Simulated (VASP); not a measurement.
# LiPb (Pm-3m) in VASP: a series of runs

Runs on LiPb. Level: r2SCAN. Tasks: single point.

Program: VASP 6.6.1. These are calculated values, not measurements. Logs are shortened: lines on timing, memory, paths and dates and some standing lists are left out, and cuts for length are marked.

## Step 1: The cell of the first run

It takes space group Pm-3m (No. 221, cubic). Conventional cell: a = 3.509 Å, b = 3.509 Å, c = 3.509 Å, α = 90.00°, β = 90.00°, γ = 90.00°. Within 4.0 Å of Li (site symmetry m-3m) lie 8 Pb at 3.04 Å and 6 Li at 3.51 Å. Pb (site symmetry m-3m) has 8 Li at 3.04 Å and 6 Pb at 3.51 Å within 4.0 Å.

## Step 2: Single point, r2SCAN (21.61 Å³/atom)

POSCAR reads:

```
LiPb
1.0
    3.5091988040      0.0000000000      0.0000000000
    0.0000000000      3.5091988040      0.0000000000
    0.0000000000      0.0000000000      3.5091988040
Li Pb
1 1
Direct
    0.5000000000      0.5000000000      0.5000000000
    0.0000000000      0.0000000000      0.0000000000
```

INCAR.step1 reads:

```
SYSTEM = LiPb
PREC     = Accurate       ! precision mode
ENCUT    = 520            ! plane-wave cutoff, eV
ISMEAR   = 0              ! smearing method
SIGMA    = 0.1            ! smearing width, eV
LREAL    = .FALSE.        ! projectors in reciprocal space
LASPH    = .TRUE.         ! aspherical terms in the spheres
NELM     = 80             ! most SCF steps
NBANDS   = 16             ! bands
GGA      = PE             ! functional
ALGO     = Normal         ! electronic algorithm
EDIFF    = 1E-4           ! SCF threshold, eV
LWAVE    = .TRUE.         ! write WAVECAR
LCHARG   = .FALSE.        ! write CHGCAR
```

INCAR.step2 reads:

```
SYSTEM = LiPb
PREC     = Accurate       ! precision mode
ENCUT    = 520            ! plane-wave cutoff, eV
EDIFF    = 1E-6           ! SCF threshold, eV
ISMEAR   = 0              ! smearing method
SIGMA    = 0.1            ! smearing width, eV
LREAL    = .FALSE.        ! projectors in reciprocal space
LASPH    = .TRUE.         ! aspherical terms in the spheres
NELM     = 80             ! most SCF steps
ALGO     = Normal         ! electronic algorithm
ISIF     = 2              ! what is computed and relaxed
LWAVE    = .FALSE.        ! write WAVECAR
LCHARG   = .FALSE.        ! write CHGCAR
METAGGA  = R2SCAN         ! meta-GGA
LMIXTAU  = .TRUE.       
NBANDS   = 16             ! bands
ISTART   = 1
```

KPOINTS reads:

```
regular mesh
0
G
  12 12 12
  0 0 0
```

Potentials or basis: VASP PAW PBE potentials, release 64 (Li_sv, Pb_d).

Launch:

```console
$ cat potpaw_PBE.64/Li_sv/POTCAR potpaw_PBE.64/Pb_d/POTCAR > POTCAR
$ cp INCAR.step1 INCAR
$ mpirun -np 1 vasp_std > vasp.out
$ cp INCAR.step2 INCAR
$ mpirun -np 1 vasp_std > vasp.out
```

OUTCAR:

```text
SYSTEM = LiPb
   PREC = Accurate
   ENCUT = 520
   EDIFF = 1E-6
   ISMEAR = 0
   LREAL = .FALSE.
   LASPH = .TRUE.
   NELM = 80
   ISIF = 2
   METAGGA = R2SCAN
   ISTART = 1

 ion  position               nearest neighbor table
   1  0.500  0.500  0.500-   2 3.04   2 3.04   2 3.04   2 3.04   2 3.04   2 3.04   2 3.04   2 3.04

   2  0.000  0.000  0.000-   1 3.04   1 3.04   1 3.04   1 3.04   1 3.04   1 3.04   1 3.04   1 3.04

  LATTYP: Found a simple cubic cell.
 ALAT       =     3.5091988040

  Lattice vectors:

 A1 = (   3.5091988040,   0.0000000000,   0.0000000000)
 A2 = (   0.0000000000,   3.5091988040,   0.0000000000)
 A3 = (   0.0000000000,   0.0000000000,   3.5091988040)

Analysis of symmetry for initial positions (statically):
=====================================================================
 Subroutine PRICEL returns:
 Original cell was already a primitive cell.

 Routine SETGRP: Setting up the symmetry group for a
 simple cubic supercell.

 Subroutine GETGRP returns: Found 48 space group operations
 (whereof 48 operations were pure point group operations)
 out of a pool of 48 trial point group operations.

The static configuration has the point symmetry O_h .

Analysis of symmetry for dynamics (positions and initial velocities):
=====================================================================
 Subroutine PRICEL returns:
 Original cell was already a primitive cell.

 Routine SETGRP: Setting up the symmetry group for a
 simple cubic supercell.

 Subroutine GETGRP returns: Found 48 space group operations
 (whereof 48 operations were pure point group operations)
 out of a pool of 48 trial point group operations.

The dynamic configuration has the point symmetry O_h .

 Subroutine INISYM returns: Found 48 space group operations
 (whereof 48 operations are pure point group operations),
 and found     1 'primitive' translations

----------------------------------------------------------------------------------------

                                     Primitive cell

  volume of cell :      43.2139

  direct lattice vectors                    reciprocal lattice vectors
     3.509198804  0.000000000  0.000000000     0.284965331  0.000000000  0.000000000
     0.000000000  3.509198804  0.000000000     0.000000000  0.284965331  0.000000000
     0.000000000  0.000000000  3.509198804     0.000000000  0.000000000  0.284965331

  length of vectors
     3.509198804  3.509198804  3.509198804     0.284965331  0.284965331  0.284965331

  position of ions in fractional coordinates (direct lattice)
     0.500000000  0.500000000  0.500000000
     0.000000000  0.000000000  0.000000000

  ion indices of the primitive-cell ions
   primitive index   ion index
                 1           1
                 2           2

----------------------------------------------------------------------------------------

 KPOINTS: regular mesh

Automatic generation of k-mesh.
 Grid dimensions read from file:
 generate k-points for:   12   12   12

 Generating k-lattice:

  Cartesian coordinates                     Fractional coordinates (reciprocal lattice)
     0.023747111  0.000000000  0.000000000     0.083333333  0.000000000  0.000000000
     0.000000000  0.023747111  0.000000000     0.000000000  0.083333333  0.000000000
     0.000000000  0.000000000  0.023747111     0.000000000  0.000000000  0.083333333

  Length of vectors
     0.023747111  0.023747111  0.023747111

  Shift w.r.t. Gamma in fractional coordinates (k-lattice)
     0.000000000  0.000000000  0.000000000

 Subroutine IBZKPT returns following result:
 ===========================================

 Found     84 irreducible k-points:

 Following reciprocal coordinates:
            Coordinates               Weight
  0.000000  0.000000  0.000000      1.000000
  0.083333  0.000000  0.000000      6.000000
  0.166667  0.000000  0.000000      6.000000
  0.250000  0.000000  0.000000      6.000000
  0.333333  0.000000  0.000000      6.000000
  0.416667  0.000000  0.000000      6.000000
[... 16 lines left out ...]
  0.333333  0.333333  0.000000     12.000000
  0.416667  0.333333  0.000000     24.000000
 [... further k-points ...]
   k-points           NKPTS =     84   k-points in BZ     NKDIM =     84   number of bands    NBANDS=     16
   number of dos      NEDOS =    301   number of ions     NIONS =      2
   total plane-waves  NPLWV =  21952
   dimension x,y,z NGX =    28 NGY =   28 NGZ =   28
   dimension x,y,z NGXF=    56 NGYF=   56 NGZF=   56
   ions per type =               1   1
   NGX,Y,Z   is equivalent  to a cutoff of  13.26, 13.26, 13.26 a.u.
   NGXF,Y,Z  is equivalent  to a cutoff of  26.53, 26.53, 26.53 a.u.
 SYSTEM =  LiPb
   PREC   = accura    normal or accurate (medium, high low for compatibility)
   ISTART =      1    job   : 0-new  1-cont  2-samecut
   ICHARG =      0    charge: 1-file 2-atom 10-const
   ISPIN  =      1    spin polarized calculation?
   LNONCOLLINEAR =      F non collinear calculations
   LSORBIT =      F    spin-orbit coupling
   LASPH  =      T    aspherical Exc in radial PAW
   ENCUT  =  520.0 eV  38.22 Ry    6.18 a.u.   6.52  6.52  6.52*2*pi/ulx,y,z
   NELM   =     80;   NELMIN=  2; NELMDL=  0     # of ELM steps
   EDIFF  = 0.1E-05   stopping-criterion for ELM
   LREAL  =      F    real-space projection
   EDIFFG = 0.1E-04   stopping-criterion for IOM
   NSW    =      0    number of steps for IOM
   IBRION =     -1    ionic relax: 0-MD 1-quasi-New 2-CG
   NFREE  =      0    steps in history (QN), initial steepest desc. (CG)
   ISIF   =      2    stress and relaxation
   ISYM   =      2    0-nonsym 1-usesym 2-fastsym
   POTIM  = 0.5000    time-step for ionic-motion
   TEBEG  =    0.0;   TEEND  =   0.0 temperature during run
   PSTRESS=    0.0 pullay stress
   NELECT =      17.0000    total number of electrons
   NUPDOWN=      -1.0000    fix difference up-down
   EMIN   =  10.00;   EMAX   =-10.00  energy-range for DOS
   EFERMI =   0.00;   METHOD = LEGACY
   ISMEAR =     0;   SIGMA  =   0.10  broadening in eV -4-tet -1-fermi 0-gaus
   EFERMI_NEDOS =   21; number of points for ismear=-14 and -15
   IALGO  =     38    algorithm
   IMIX   =      4    mixing-type and parameters
     AMIX     =   0.40;   BMIX     =  1.00
     AMIX_MAG =   1.60;   BMIX_MAG =  1.00
  volume/ion in A,a.u.               =      21.61       145.81
  Fermi-wavevector in a.u.,A,eV,Ry     =   1.199545  2.266811 19.577531  1.438908
  Thomas-Fermi vector in A             =   2.335405
   LORBIT       =      0    0 simple, 1 ext, 2 COOP (PROOUT), +10 PAW based schemes
   METAGGA = R2SCAN    functional components
   LHFCALC =     F    Hartree Fock is set to
   AEXX    =    0.0000 exact exchange contribution
   IVDW    =     0    specifies the selected vdW correction
   LEPSILON=     F    determine dielectric tensor
   LRPA    =     F    only Hartree local field effects (RPA)
 non-spin polarized calculation
 Gauss-broadening in eV      SIGMA  =   0.10
  energy-cutoff  :      520.00
  volume of cell :       43.21
 maximum number of plane-waves:      1189
 NGX is ok and might be reduce to    28
   NGX = 13   NGY = 13   NGZ = 13

 number of electron      17.0000015 magnetization

 Free energy of the ion-electron system (eV)
  ---------------------------------------------------
  ext. energy  EPLUGINS =         0.00000000
  ---------------------------------------------------
  free energy    TOTEN  =       -59.31612280 eV

  energy without entropy =      -59.31296226  energy(sigma->0) =      -59.31454253

 E-fermi :   5.8021     XC(G=0): -10.3034

 val. band max:        5.7925812075   @ k =   0.5000   0.2500   0.0000
 cond. band min:       5.8589241074   @ k =   0.1667   0.0833   0.0000
 fundamental gap:      0.0663428999
 Fermi energy:         5.8021067744

 k-point     1 :       0.0000    0.0000    0.0000
  band No.  band energies     occupation
      1     -42.7780      2.00000
      2     -11.7776      2.00000
      3     -11.7776      2.00000
      4     -11.4878      2.00000
      5     -11.4878      2.00000
      6     -11.4878      2.00000
[... 8 lines left out ...]
     15      19.9747      0.00000
     16      19.9747      0.00000

 k-point     2 :       0.0833    0.0000    0.0000
  band No.  band energies     occupation
      1     -42.7779      2.00000
      2     -11.7763      2.00000
      3     -11.7604      2.00000
      4     -11.4940      2.00000
      5     -11.4940      2.00000
      6     -11.4872      2.00000
[... 8 lines left out ...]
     15      19.4728      0.00000
     16      19.6388      0.00000

 k-point     3 :       0.1667    0.0000    0.0000
  band No.  band energies     occupation
      1     -42.7777      2.00000
      2     -11.7730      2.00000
      3     -11.7138      2.00000
      4     -11.5111      2.00000
      5     -11.5111      2.00000
      6     -11.4857      2.00000
[... 8 lines left out ...]
     15      18.2174      0.00000
     16      18.9379      0.00000

 k-point     4 :       0.2500    0.0000    0.0000
  band No.  band energies     occupation
      1     -42.7773      2.00000
      2     -11.7685      2.00000
      3     -11.6508      2.00000
      4     -11.5344      2.00000
      5     -11.5344      2.00000
      6     -11.4837      2.00000
[... 8 lines left out ...]
     15      17.2103      0.00000
     16      18.4248      0.00000
[... 324 lines left out ...]
 k-point    22 :       0.5000    0.2500    0.0000
  band No.  band energies     occupation
      1     -42.7760      2.00000
      2     -11.6827      2.00000
      3     -11.6418      2.00000
      4     -11.5741      2.00000
      5     -11.5239      2.00000
      6     -11.4524      2.00000
[... 8 lines left out ...]
     15      19.7574      0.00000
     16      20.0913      0.00000

 k-point    23 :       0.3333    0.3333    0.0000
  band No.  band energies     occupation
      1     -42.7759      2.00000
      2     -11.6725      2.00000
      3     -11.6432      2.00000
      4     -11.5498      2.00000
      5     -11.5478      2.00000
      6     -11.4604      2.00000
[... 8 lines left out ...]
     15      18.9281      0.00000
     16      19.3911      0.00000

 k-point    24 :       0.4167    0.3333    0.0000
  band No.  band energies     occupation
      1     -42.7757      2.00000
      2     -11.6657      2.00000
      3     -11.6605      2.00000
      4     -11.5651      2.00000
      5     -11.5467      2.00000
      6     -11.4174      2.00000
[... 8 lines left out ...]
     15      19.0321      0.00000
     16      19.2050      0.00000

 [... further k-points ...]

------------------------ aborting loop because EDIFF is reached ----------------------------------------

  FORCE on cell =-STRESS in cart. coord.  units (eV):
  Direction    XX          YY          ZZ          XY          YZ          ZX
  --------------------------------------------------------------------------------------
  -------------------------------------------------------------------------------------
  Total        0.2480319      0.2480319      0.2480319      0.0000000      0.0000000     -0.0000000
  in kB        9.1958982      9.1958982      9.1958982      0.0000000      0.0000000     -0.0000000
  external PRESSURE =       9.1958982 kB  Pullay stress =       0.0000000 kB

 VOLUME and BASIS-vectors are now :
 -----------------------------------------------------------------------------
  energy-cutoff  :      520.00
  volume of cell :       43.21
      direct lattice vectors                 reciprocal lattice vectors
     3.509198804  0.000000000  0.000000000     0.284965331  0.000000000  0.000000000
     0.000000000  3.509198804  0.000000000     0.000000000  0.284965331  0.000000000
     0.000000000  0.000000000  3.509198804     0.000000000  0.000000000  0.284965331

 POSITION                                       TOTAL-FORCE (eV/Angst)
 -----------------------------------------------------------------------------------
      1.75460      1.75460      1.75460         0.000000      0.000000      0.000000
      0.00000      0.00000      0.00000         0.000000      0.000000      0.000000
 -----------------------------------------------------------------------------------
    total drift:                               -0.000000      0.000000      0.000000

  FREE ENERGIE OF THE ION-ELECTRON SYSTEM (eV)
  ---------------------------------------------------
  free  energy   TOTEN  =       -59.3161227980 eV

  energy  without entropy=      -59.3129622605  energy(sigma->0) =      -59.31454253
```

It took 89 s on 1 thread of Intel Xeon 8481C, shared host; peak memory 0.2 GiB.

Results:

```
Free energy            : -59.3161 eV
Band gap on the k mesh : zero (an odd number of electrons rules out a gap without spin polarisation)
```

Caveat: the cutoff is under 1.25 times the usual one of these potentials, so pressure, stress and relaxed cells hold a basis-set (Pulay) error; the PAW data sets were made with another functional, which shifts forces and pressure a little; spin-orbit coupling is left out, which moves the levels of the heavy elements.

## Step 3: Single point, r2SCAN (22.94 Å³/atom)

This run uses another cell than the first one, of 22.94 Å³/atom.

POSCAR reads:

```
LiPb
1.0
    3.5801108145      0.0000000000      0.0000000000
    0.0000000000      3.5801108145      0.0000000000
    0.0000000000      0.0000000000      3.5801108145
Li Pb
1 1
Direct
    0.5000000000      0.5000000000      0.5000000000
    0.0000000000      0.0000000000      0.0000000000
```

INCAR.step1 reads:

```
PREC = Accurate
ENCUT = 520
ISMEAR = 0
SIGMA = 0.1
LREAL = F
LASPH = T
NELM = 60
NBANDS = 16
GGA = PE
ALGO = Normal
EDIFF = 1E-4
LWAVE = T
LCHARG = F
```

INCAR.step2 reads:

```
PREC = Accurate
ENCUT = 520
EDIFF = 1E-6
ISMEAR = 0
SIGMA = 0.1
LREAL = F
LASPH = T
NELM = 60
ALGO = Normal
ISIF = 2
LWAVE = F
LCHARG = F
METAGGA = R2SCAN
LMIXTAU = T
NBANDS = 16
ISTART = 1
```

KPOINTS reads:

```
regular mesh
0
Gamma
  12 12 12
```

Potentials or basis: VASP PAW PBE potentials, release 64 (Li_sv, Pb_d).

Launch:

```console
$ cat potpaw_PBE.64/Li_sv/POTCAR potpaw_PBE.64/Pb_d/POTCAR > POTCAR
$ cp INCAR.step1 INCAR
$ mpirun -np 1 vasp_std > vasp.out
$ cp INCAR.step2 INCAR
$ mpirun -np 1 vasp_std > vasp.out
```

It took 3.6 min on 1 thread of Intel Xeon 8481C, shared host; peak memory 0.2 GiB.

Results (log left out):

* Free energy: -59.3153 eV
* Band gap on the k mesh: zero (an odd number of electrons rules out a gap without spin polarisation)

Levels at points of the mesh, in eV from the Fermi level:
```csv
k point,band 7,band 8,band 9,band 10,band 11,band 12
"(0.00, 0.00, 0.00)",-10.92,2.35,2.35,2.35,5.96,6.65
"(0.50, 0.00, 0.00)",-9.37,-4.11,4.61,4.61,6.38,7.88
"(0.50, 0.50, 0.00)",-7.64,-2.89,-2.89,2.59,6.48,9.22
"(0.50, 0.50, 0.50)",-6.03,-0.74,-0.74,-0.74,2.79,2.79
```

Caveat: the cutoff is under 1.25 times the usual one of these potentials, so pressure, stress and relaxed cells hold a basis-set (Pulay) error; the PAW data sets were made with another functional, which shifts forces and pressure a little; spin-orbit coupling is left out, which moves the levels of the heavy elements.

(Continued in part 2 of 2.)

The gap in the log of VASP goes by the Fermi energy; the results here count the filled bands.